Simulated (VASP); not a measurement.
# PtSe2 (Sudovikovite): formation energy of interstitial B, part 2 of 2

Aim: the formation energy and local structure of interstitial B in PtSe2 (Sudovikovite). The start is a cell from a database of measured crystal structures.

VASP 6.6.1, plane waves and PAW; the level of theory is named at each step.

So far. Step 6 (Reference Se): The run ended after 24 ionic steps, 0.125 eV below its first step, once forces and stress met EDIFFG = -0.02. Step 6 (Reference Se): Energy at zero smearing: -11.56101 eV.

The database entry behind the starting cell has ideal inner coordinates that were not refined, so it need not match the best structure at ambient conditions.

### Step 7. Relaxing the defect

This step: PBEsol; plane waves and PAW (Pt, Se, B) (VASP 6.6.1).

System of this step: Sudovikovite. The cell holds 37 atoms: 12 Pt, 24 Se and 1 B. Its edges and angles: a = 8.122 Å, b = 8.122 Å, c = 18.437 Å, α = 118.3°, β = 118.3°, γ = 106.4°. It derives from PtSe2 (Sudovikovite). Nearest the centre at fractional (0.250, 0.250, 0.000): B37 at 0.00 Å, Pt1 at 2.43 Å, Pt2 at 2.43 Å, Se24 at 2.46 Å, Se35 at 2.46 Å, Se13 at 2.46 Å, Se34 at 2.46 Å, Se22 at 2.46 Å.

The host is treated as a metal, since its gap is under 0.3 eV or closed. The run keeps 4 symmetry operations, which cuts the number of k-points but bars distortions that break them. The atoms relax at the host's fixed cell.

INCAR reads:

```
SYSTEM = BPt12Se24
PREC = Normal
ENCUT = 320
EDIFF = 1E-05
NELM = 120
ISMEAR = 1
SIGMA = 0.2
LREAL = Auto
ALGO = Fast
GGA = PS
NBANDS = 160
LASPH = .TRUE.
LORBIT = 11
LWAVE = .FALSE.
LCHARG = .TRUE.
KPAR = 4
IBRION = 2
NSW = 50
ISIF = 2
EDIFFG = -0.03
POTIM = 0.4
MAXMIX = 40
ISYM = 2
```

POSCAR reads:

```
BPt12Se24
1.0
   -5.6319574554      3.2516121530      4.8653305773
    5.6319574554     -3.2516121530      4.8653305773
    5.6319574554      9.7548364590    -14.5959917319
Pt Se B
12 24 1
Direct
    0.0000000000      0.0000000000      0.0000000000
    0.5000000000      0.5000000000      0.0000000000
    0.5000000000      0.0000000000      0.1666666700
    0.0000000000      0.5000000000      0.1666666700
    0.0000000000      0.0000000000      0.3333333300
    0.5000000000      0.5000000000      0.3333333300
    0.5000000000      0.0000000000      0.5000000000
    0.0000000000      0.5000000000      0.5000000000
    0.0000000000      0.0000000000      0.6666666700
    0.5000000000      0.5000000000      0.6666666700
    0.5000000000      0.0000000000      0.8333333300
    0.0000000000      0.5000000000      0.8333333300
    0.5357608900      0.7024275600      0.1666666700
    0.0357608900      0.2024275600      0.1666666700
    0.0357608900      0.7024275600      0.3333333300
    0.5357608900      0.2024275600      0.3333333300
    0.5357608900      0.7024275600      0.5000000000
    0.0357608900      0.2024275600      0.5000000000
    0.0357608900      0.7024275600      0.6666666700
    0.5357608900      0.2024275600      0.6666666700
    0.5357608900      0.7024275600      0.8333333300
    0.0357608900      0.2024275600      0.8333333300
    0.0357608900      0.7024275600      0.0000000000
    0.5357608900      0.2024275600      0.0000000000
    0.4642391100      0.2975724400      0.1666666700
    0.9642391100      0.7975724400      0.1666666700
    0.9642391100      0.2975724400      0.3333333300
    0.4642391100      0.7975724400      0.3333333300
    0.4642391100      0.2975724400      0.5000000000
    0.9642391100      0.7975724400      0.5000000000
    0.9642391100      0.2975724400      0.6666666700
    0.4642391100      0.7975724400      0.6666666700
    0.4642391100      0.2975724400      0.8333333300
    0.9642391100      0.7975724400      0.8333333300
    0.9642391100      0.2975724400      0.0000000000
    0.4642391100      0.7975724400      0.0000000000
    0.2500000000      0.2500000000      0.0000000000
```

KPOINTS reads:

```
Automatic mesh
0
Gamma
4 4 4
0 0 0
```

PAW data sets: Pt, Se and B (PBE family, release 64).

Launch:

```bash
> mpirun -np 4 vasp_std
```

The job ended after 51 min (4 MPI ranks of Intel Xeon Platinum 8488C (Sapphire Rapids), shared host; peak memory 3.8 GiB).

Step by step:

| step | energy less that of the first step (eV) | largest force (eV/Å) |
| --- | --- | --- |
| 1 | 0.0000 | 0.4806 |
| 2 | -0.0592 | 0.2972 |
| 3 | -0.0857 | 0.3473 |
| 4 | -0.1082 | 0.2452 |
| 5 | -0.1238 | 0.2115 |
| 6 | -0.1463 | 0.1858 |
| 7 | -0.1802 | 0.1739 |
| 8 | -0.1624 | 0.6082 |
| 9 | -0.1877 | 0.3127 |
| 10 | -0.2015 | 0.2488 |
| 11 | -0.2235 | 0.1396 |
| 12 | -0.2203 | 0.2147 |
| 13 | -0.2303 | 0.1553 |
| 14 | -0.2442 | 0.1582 |
| 15 | -0.2777 | 0.1922 |
| 16 | -0.3000 | 0.3397 |
| 17 | -0.3111 | 0.2626 |
| 18 | -0.3189 | 0.1894 |
| 19 | -0.3216 | 0.1989 |
| 20 | -0.3226 | 0.1791 |
| 21 | -0.3339 | 0.1649 |

The atoms that moved most (Å):

| atom | dx | dy | dz | length |
| --- | --- | --- | --- | --- |
| Pt2 | -0.023 | 0.014 | -0.334 | 0.335 |
| Pt1 | 0.023 | -0.014 | 0.334 | 0.335 |
| Se24 | -0.209 | 0.120 | -0.159 | 0.289 |
| Se35 | 0.209 | -0.120 | 0.159 | 0.289 |
| Se22 | 0.009 | -0.137 | -0.173 | 0.221 |
| Se13 | 0.123 | 0.061 | -0.173 | 0.221 |
| Se25 | -0.009 | 0.137 | 0.173 | 0.221 |
| Se34 | -0.123 | -0.061 | 0.173 | 0.221 |

The relaxed structure:

```cif
data_structure
_symmetry_space_group_name_H-M 'P 1'
_symmetry_Int_Tables_number 1
_cell_length_a 8.1218
_cell_length_b 8.1218
_cell_length_c 18.4369
_cell_angle_alpha 118.311
_cell_angle_beta 118.311
_cell_angle_gamma 106.397
_cell_volume 712.79
loop_
_atom_site_label
_atom_site_type_symbol
_atom_site_fract_x
_atom_site_fract_y
_atom_site_fract_z
_atom_site_occupancy
Pt1 Pt 0.03222 0.03639 0.00000 1
Pt2 Pt 0.46778 0.46361 0.00000 1
Pt3 Pt 0.49537 0.99537 0.16358 1
Pt4 Pt 0.00592 0.50592 0.17061 1
Pt5 Pt 0.99603 0.99251 0.33377 1
Pt6 Pt 0.50527 0.50880 0.33377 1
Pt7 Pt 0.50931 0.00931 0.50620 1
Pt8 Pt 0.99069 0.49069 0.49380 1
Pt9 Pt 0.99473 0.99120 0.66623 1
Pt10 Pt 0.50397 0.50749 0.66623 1
Pt11 Pt 0.49408 0.99408 0.82939 1
Pt12 Pt 0.00463 0.50463 0.83642 1
Se13 Se 0.52731 0.70571 0.17679 1
Se14 Se 0.04587 0.20834 0.16383 1
Se15 Se 0.04448 0.70514 0.33903 1
Se16 Se 0.52390 0.19832 0.32663 1
Se17 Se 0.53450 0.70144 0.49904 1
Se18 Se 0.03738 0.20432 0.50096 1
Se19 Se 0.02740 0.68806 0.66097 1
Se20 Se 0.54402 0.21845 0.67337 1
Se21 Se 0.55439 0.71686 0.83617 1
Se22 Se 0.99694 0.17534 0.82321 1
Se23 Se 0.03443 0.71835 0.00000 1
Se24 Se 0.53795 0.16757 0.00000 1
Se25 Se 0.50306 0.32466 0.17679 1
Se26 Se 0.94561 0.78314 0.16383 1
Se27 Se 0.95598 0.28155 0.32663 1
Se28 Se 0.47260 0.81194 0.33903 1
Se29 Se 0.46262 0.29568 0.49904 1
Se30 Se 0.96550 0.79856 0.50096 1
Se31 Se 0.97610 0.30168 0.67337 1
Se32 Se 0.45552 0.79486 0.66097 1
Se33 Se 0.45413 0.29166 0.83617 1
Se34 Se 0.97269 0.79429 0.82321 1
Se35 Se 0.96205 0.33243 0.00000 1
Se36 Se 0.46557 0.78165 0.00000 1
B37 B 0.25000 0.25000 0.00000 1
```

The stop cut the electronic loop of the last step short, so that step is set aside; the step before it may be unsound too where the loop had begun to diverge.

The run met its time limit with a largest force of 0.16 eV/Å at its last finished step, so it is continued.

### Step 8. Going on with the relaxation

The relaxation goes on from its last finished geometry.

INCAR: that of step 7 with these lines changed.

```diff
@@ -20,3 +20,3 @@
 EDIFFG = -0.03
-POTIM = 0.4
+POTIM = 0.25
 MAXMIX = 40
```

POSCAR reads:

```
BPt12Se24
1.0
   -5.6319574554      3.2516121530      4.8653305773
    5.6319574554     -3.2516121530      4.8653305773
    5.6319574554      9.7548364590    -14.5959917319
Pt Se B
12 24 1
Direct
    0.0322248360      0.0363881013      0.0000000000
    0.4677751640      0.4636118987      0.0000000000
    0.4953716704      0.9953716704      0.1635811169
    0.0059177787      0.5059177787      0.1706118558
    0.9960319425      0.9925057376      0.3337677738
    0.5052713889      0.5087975938      0.3337677738
    0.5093054027      0.0093054027      0.5062036018
    0.9906945973      0.4906945973      0.4937963982
    0.9947286111      0.9912024062      0.6662322262
    0.5039680575      0.5074942624      0.6662322262
    0.4940822213      0.9940822213      0.8293881442
    0.0046283296      0.5046283296      0.8364188831
    0.5273091438      0.7057065637      0.1767881104
    0.0458691010      0.2083355538      0.1638266776
    0.0444809448      0.7051378994      0.3390265845
    0.5238987543      0.1983245775      0.3266263146
    0.5345002801      0.7014378314      0.4990401887
    0.0373797139      0.2043172652      0.5009598113
    0.0274011812      0.6880581358      0.6609734155
    0.5440198003      0.2184456236      0.6733736854
    0.5543890781      0.7168555309      0.8361733224
    0.9969448226      0.1753422426      0.8232118896
    0.0344329035      0.7183464876      0.0000000000
    0.5379504548      0.1675741737      0.0000000000
    0.5030551774      0.3246577574      0.1767881104
    0.9456109219      0.7831444691      0.1638266776
    0.9559801997      0.2815543764      0.3266263146
    0.4725988188      0.8119418642      0.3390265845
    0.4626202861      0.2956827348      0.4990401887
    0.9654997199      0.7985621686      0.5009598113
    0.9761012457      0.3016754225      0.6733736854
    0.4555190552      0.7948621006      0.6609734155
    0.4541308990      0.2916644462      0.8361733224
    0.9726908562      0.7942934363      0.8232118896
    0.9620495452      0.3324258263      0.0000000000
    0.4655670965      0.7816535124      0.0000000000
    0.2500000000      0.2500000000      0.0000000000
```

KPOINTS is that of step 7.

Launch:

```bash
> mpirun -np 4 vasp_std
```

It took 31 min on 4 MPI ranks; peak memory 3.8 GiB; 2 h of CPU time.

This run has no spin polarisation. Its electron count is odd, so without a moment it is a metal by construction. The run keeps the 4 symmetry operations of its start, so it cannot find a distortion of lower symmetry.

The steps of the relaxation:

| step | energy less that of the first step (eV) | largest force (eV/Å) |
| --- | --- | --- |
| 1 | 0.0000 | 0.1665 |
| 2 | -0.0083 | 0.1620 |
| 3 | -0.0253 | 0.1608 |
| 4 | -0.0356 | 0.2162 |
| 5 | -0.0447 | 0.2114 |
| 6 | -0.0507 | 0.2055 |
| 7 | -0.0552 | 0.1990 |
| 8 | -0.0664 | 0.1308 |
| 9 | -0.0724 | 0.0702 |
| 10 | -0.0725 | 0.0802 |
| 11 | -0.0768 | 0.0586 |
| 12 | -0.0783 | 0.0605 |
| 13 | -0.0815 | 0.0441 |
| 14 | -0.0817 | 0.0437 |
| 15 | -0.0827 | 0.0200 |

The atoms that moved most (Å):

| atom | dx | dy | dz | length |
| --- | --- | --- | --- | --- |
| Se23 | -0.077 | 0.044 | -0.075 | 0.116 |
| Se36 | 0.077 | -0.044 | 0.075 | 0.116 |
| Se24 | -0.046 | 0.027 | -0.053 | 0.075 |
| Se35 | 0.046 | -0.027 | 0.053 | 0.075 |
| Se26 | 0.009 | -0.042 | -0.044 | 0.062 |
| Se21 | -0.009 | 0.042 | 0.044 | 0.062 |
| Se33 | 0.041 | 0.013 | -0.044 | 0.062 |
| Se14 | -0.041 | -0.013 | 0.044 | 0.062 |

Final coordinates:

```xyz
37
Lattice="-5.6320 3.2516 4.8653 5.6320 -3.2516 4.8653 5.6320 9.7548 -14.5960" Properties=species:S:1:pos:R:3 pbc="T T T"
Pt   -0.0269    0.0155    0.3450
Pt    0.0269   -0.0155    4.5204
Pt    3.7511   -0.0062    4.8653
Pt    3.7638    0.0158    0.0000
Pt    1.8774    3.2678    4.8092
Pt    1.8913    3.2598    0.0562
Pt    0.0169    6.5325   -4.8653
Pt   -0.0169    6.4739    0.0000
Pt    3.7407    6.4950   -0.0562
Pt    3.7545    6.4870   -4.8092
Pt    7.5002    6.4874   -4.8653
Pt    7.5128    6.5094   -9.7307
Se    2.0105    1.1405    3.4581
Se    1.7963    1.0567   -1.1102
Se    5.6210    1.1336   -1.2908
Se    0.0125    4.2934   -1.2635
Se    3.7480    4.3129   -1.2784
Se    3.7709    4.3525   -6.1438
Se    7.4607    4.3201   -6.1562
Se    1.9200    7.5973   -6.1288
Se    5.6150    7.6708   -5.9755
Se    0.0176   10.6951   -6.2726
Se    3.7752   -2.1796    3.5871
Se   -2.1322    1.2310    3.3797
Se   -0.0176    2.3113    1.4072
Se    0.0169    2.0840    5.9755
Se   -1.9200    5.4091    1.2635
Se    3.8032    2.1832    1.2908
Se    1.8611    5.4023   -3.5869
Se    1.8839    5.4419    1.2784
Se   -0.0125    8.7130   -3.6018
Se    5.6429    5.3696   -3.5745
Se    3.8356    8.6982   -8.6205
Se    3.6215    8.6144   -3.4581
Se   -3.4998    2.0206    6.3510
Se    1.8567   -1.0720    6.1436
B     0.0000    0.0000    2.4327
```

Numbers from this step:

```
electronic cycles       : 108
electrons               : 267
free energy (TOTEN)     : -194.3684 eV
energy at zero smearing : -194.3689 eV
Fermi energy            : 6.783 eV
metallic                : yes
```

Valence density in the ab plane at fractional z = 0.000, through the centre, with atoms of Pt and Se and B within 0.45 Å of it. It is the smooth field of the valence electrons, not physical close to the nuclei.

Ten steps, logarithmic in the rise over the least value, from '0' (0.0 e/Å³) to '9' (3.2 e/Å³), each cell a mean:
```
98764211234444321223568
77643212345665322223456
55543223466666432122345
56543334566566431111235
66664335661366421011246
65665445665665321002357
32665334566664211012467
56654333456553211112467
76643223455554322112466
65432123467775432222355
54321124689987532212344
55422235799997532112345
66532245799987432113466
66543346789875321124666
67544456777654322235650
66545566665555433346654
66556566655566654345666
55556655556666654345566
55666655456635664333445
77776544457625653222345
89876433356666642112357
99985422356666432123468
99975322245554321123579
```
Columns run along a (8.1 Å), rows up along b (8.1 Å). Atoms in or near the plane, at fractional coordinates: Pt at (0.04, 0.03), Pt at (0.46, 0.47), Se at (0.03, 0.70), Se at (0.54, 0.16), Se at (0.96, 0.34), Se at (0.47, 0.80), B at (0.25, 0.25).

The run ended after 15 ionic steps, 0.083 eV below its first step, once the forces on the free atoms met EDIFFG = -0.03.

B is held at its start by the symmetry kept, and its nearest atoms are 2 Pt at 2.09 Å.

### Step 9. Formation energies

This step: point defect, PBEsol; plane waves and PAW (VASP 6.6.1).

No new run; the numbers come from the runs before.

This step gave:

| Item | Value |
| --- | --- |
| formation energy of the neutral defect | 3.513 eV |
| host formation enthalpy | -0.4098 eV/atom |

Formation energy:

| formation energy (eV) | largest move (Å) |
| --- | --- |
| 3.513 | 0.3626 |

The formation energy is the energy of the relaxed defect cell less that of the perfect cell, with each removed atom booked to its reference and each added atom taken from it.

References, in eV an atom: B -7.033 (crystal R-3m), Pt -6.967 (crystal Fm-3m) and Se -3.854 (crystal P3_121). They were run at the supercell's cutoff and functional, without U, and count each element from its own phase.

### Step 10. Defect, other settings

This step: PBEsol; plane waves and PAW (Pt, Se, B) (VASP 6.6.1).

The run is repeated with some settings moved, to see what they change.

INCAR reads:

```
SYSTEM = BPt12Se24
PREC = Normal
ENCUT = 700
EDIFF = 1E-05
NELM = 120
ISMEAR = 1
SIGMA = 0.2
LREAL = Auto
ALGO = Fast
GGA = PS
NBANDS = 160
LASPH = .TRUE.
LORBIT = 11
LWAVE = .FALSE.
LCHARG = .FALSE.
KPAR = 4
ISYM = 1
```

POSCAR reads:

```
BPt12Se24
1.0
   -5.6319574554      3.2516121530      4.8653305773
    5.6319574554     -3.2516121530      4.8653305773
    5.6319574554      9.7548364590    -14.5959917319
Pt Se B
12 24 1
Direct
    0.0378402301      0.0330620629      0.0000000000
    0.4621597699      0.4669379371      0.0000000000
    0.4990524094      0.9990524094      0.1660349429
    0.0024304430      0.5024304430      0.1682869653
    0.9967194863      0.9954865947      0.3345838139
    0.5070319653      0.5082648570      0.3345838139
    0.5045050244      0.0045050244      0.5030033496
    0.9954949756      0.4954949756      0.4969966504
    0.9929680347      0.9917351430      0.6654161861
    0.5032805137      0.5045134053      0.6654161861
    0.4975695570      0.9975695570      0.8317130347
    0.0009475906      0.5009475906      0.8339650571
    0.5307496295      0.7107948101      0.1769269597
    0.0483940564      0.2063686654      0.1609813156
    0.0416637864      0.7030487924      0.3366751262
    0.5303490564      0.2019113915      0.3306513122
    0.5318122020      0.6993335801      0.4979698294
    0.0379027136      0.2054240917      0.5020301706
    0.0316383976      0.6930234036      0.6633248738
    0.5383951097      0.2099574449      0.6693486878
    0.5654501194      0.7234247284      0.8390186844
    0.9999687604      0.1800139412      0.8230730403
    0.0334775332      0.7037987186      0.0000000000
    0.5366139005      0.1580299795      0.0000000000
    0.5000312396      0.3199860588      0.1769269597
    0.9345498806      0.7765752716      0.1609813156
    0.9616048903      0.2900425551      0.3306513122
    0.4683616024      0.8069765964      0.3366751262
    0.4620972864      0.2945759083      0.4979698294
    0.9681877980      0.8006664199      0.5020301706
    0.9696509436      0.2980886085      0.6693486878
    0.4583362136      0.7969512076      0.6633248738
    0.4516059436      0.2936313346      0.8390186844
    0.9692503705      0.7892051899      0.8230730403
    0.9633860995      0.3419700205      0.0000000000
    0.4665224668      0.7962012814      0.0000000000
    0.2500000000      0.2500000000      0.0000000000
```

KPOINTS reads:

```
Automatic mesh
0
Monkhorst-Pack
4 4 4
0 0 0
```

Launch:

```bash
> mpirun -np 4 vasp_std
```

Wall time 16 min (4 MPI ranks).

The run was stopped at its time limit, and its numbers are not used.

### Step 11. Results

```
formation energy at charge 0 : 3.513 eV
host formation enthalpy      : -0.410 eV/atom
```

What this shows: Interstitial B costs 3.51 eV at the one site run, which need not be the lowest, with every exchanged atom at the energy of its element. B is held at its start by the symmetry kept, and its nearest atoms are 2 Pt at 2.09 Å. With metallic smearing the value can move by tenths of an eV with the k mesh. The supercell of 36 atoms is small, so interactions between images remain.

[Lines on the potential files, build, host, timing and source positions are cut from VASP's logs without a mark.]

[Logs are printed without paths, hosts, clocks, repeated set-up lines and the standing remarks that a program may print on its own settings, such as how far it seeks lower states.]

[Hosts, paths, dates, database ids (printed as entryN), source tags and the programs' standing remarks are cut or masked in the printed files.]

[Runs that stopped without an error message from VASP are left out.]

[In band tables of VASP the shares of atoms and orbitals are scaled to a sum of 1 inside the atoms' spheres.]
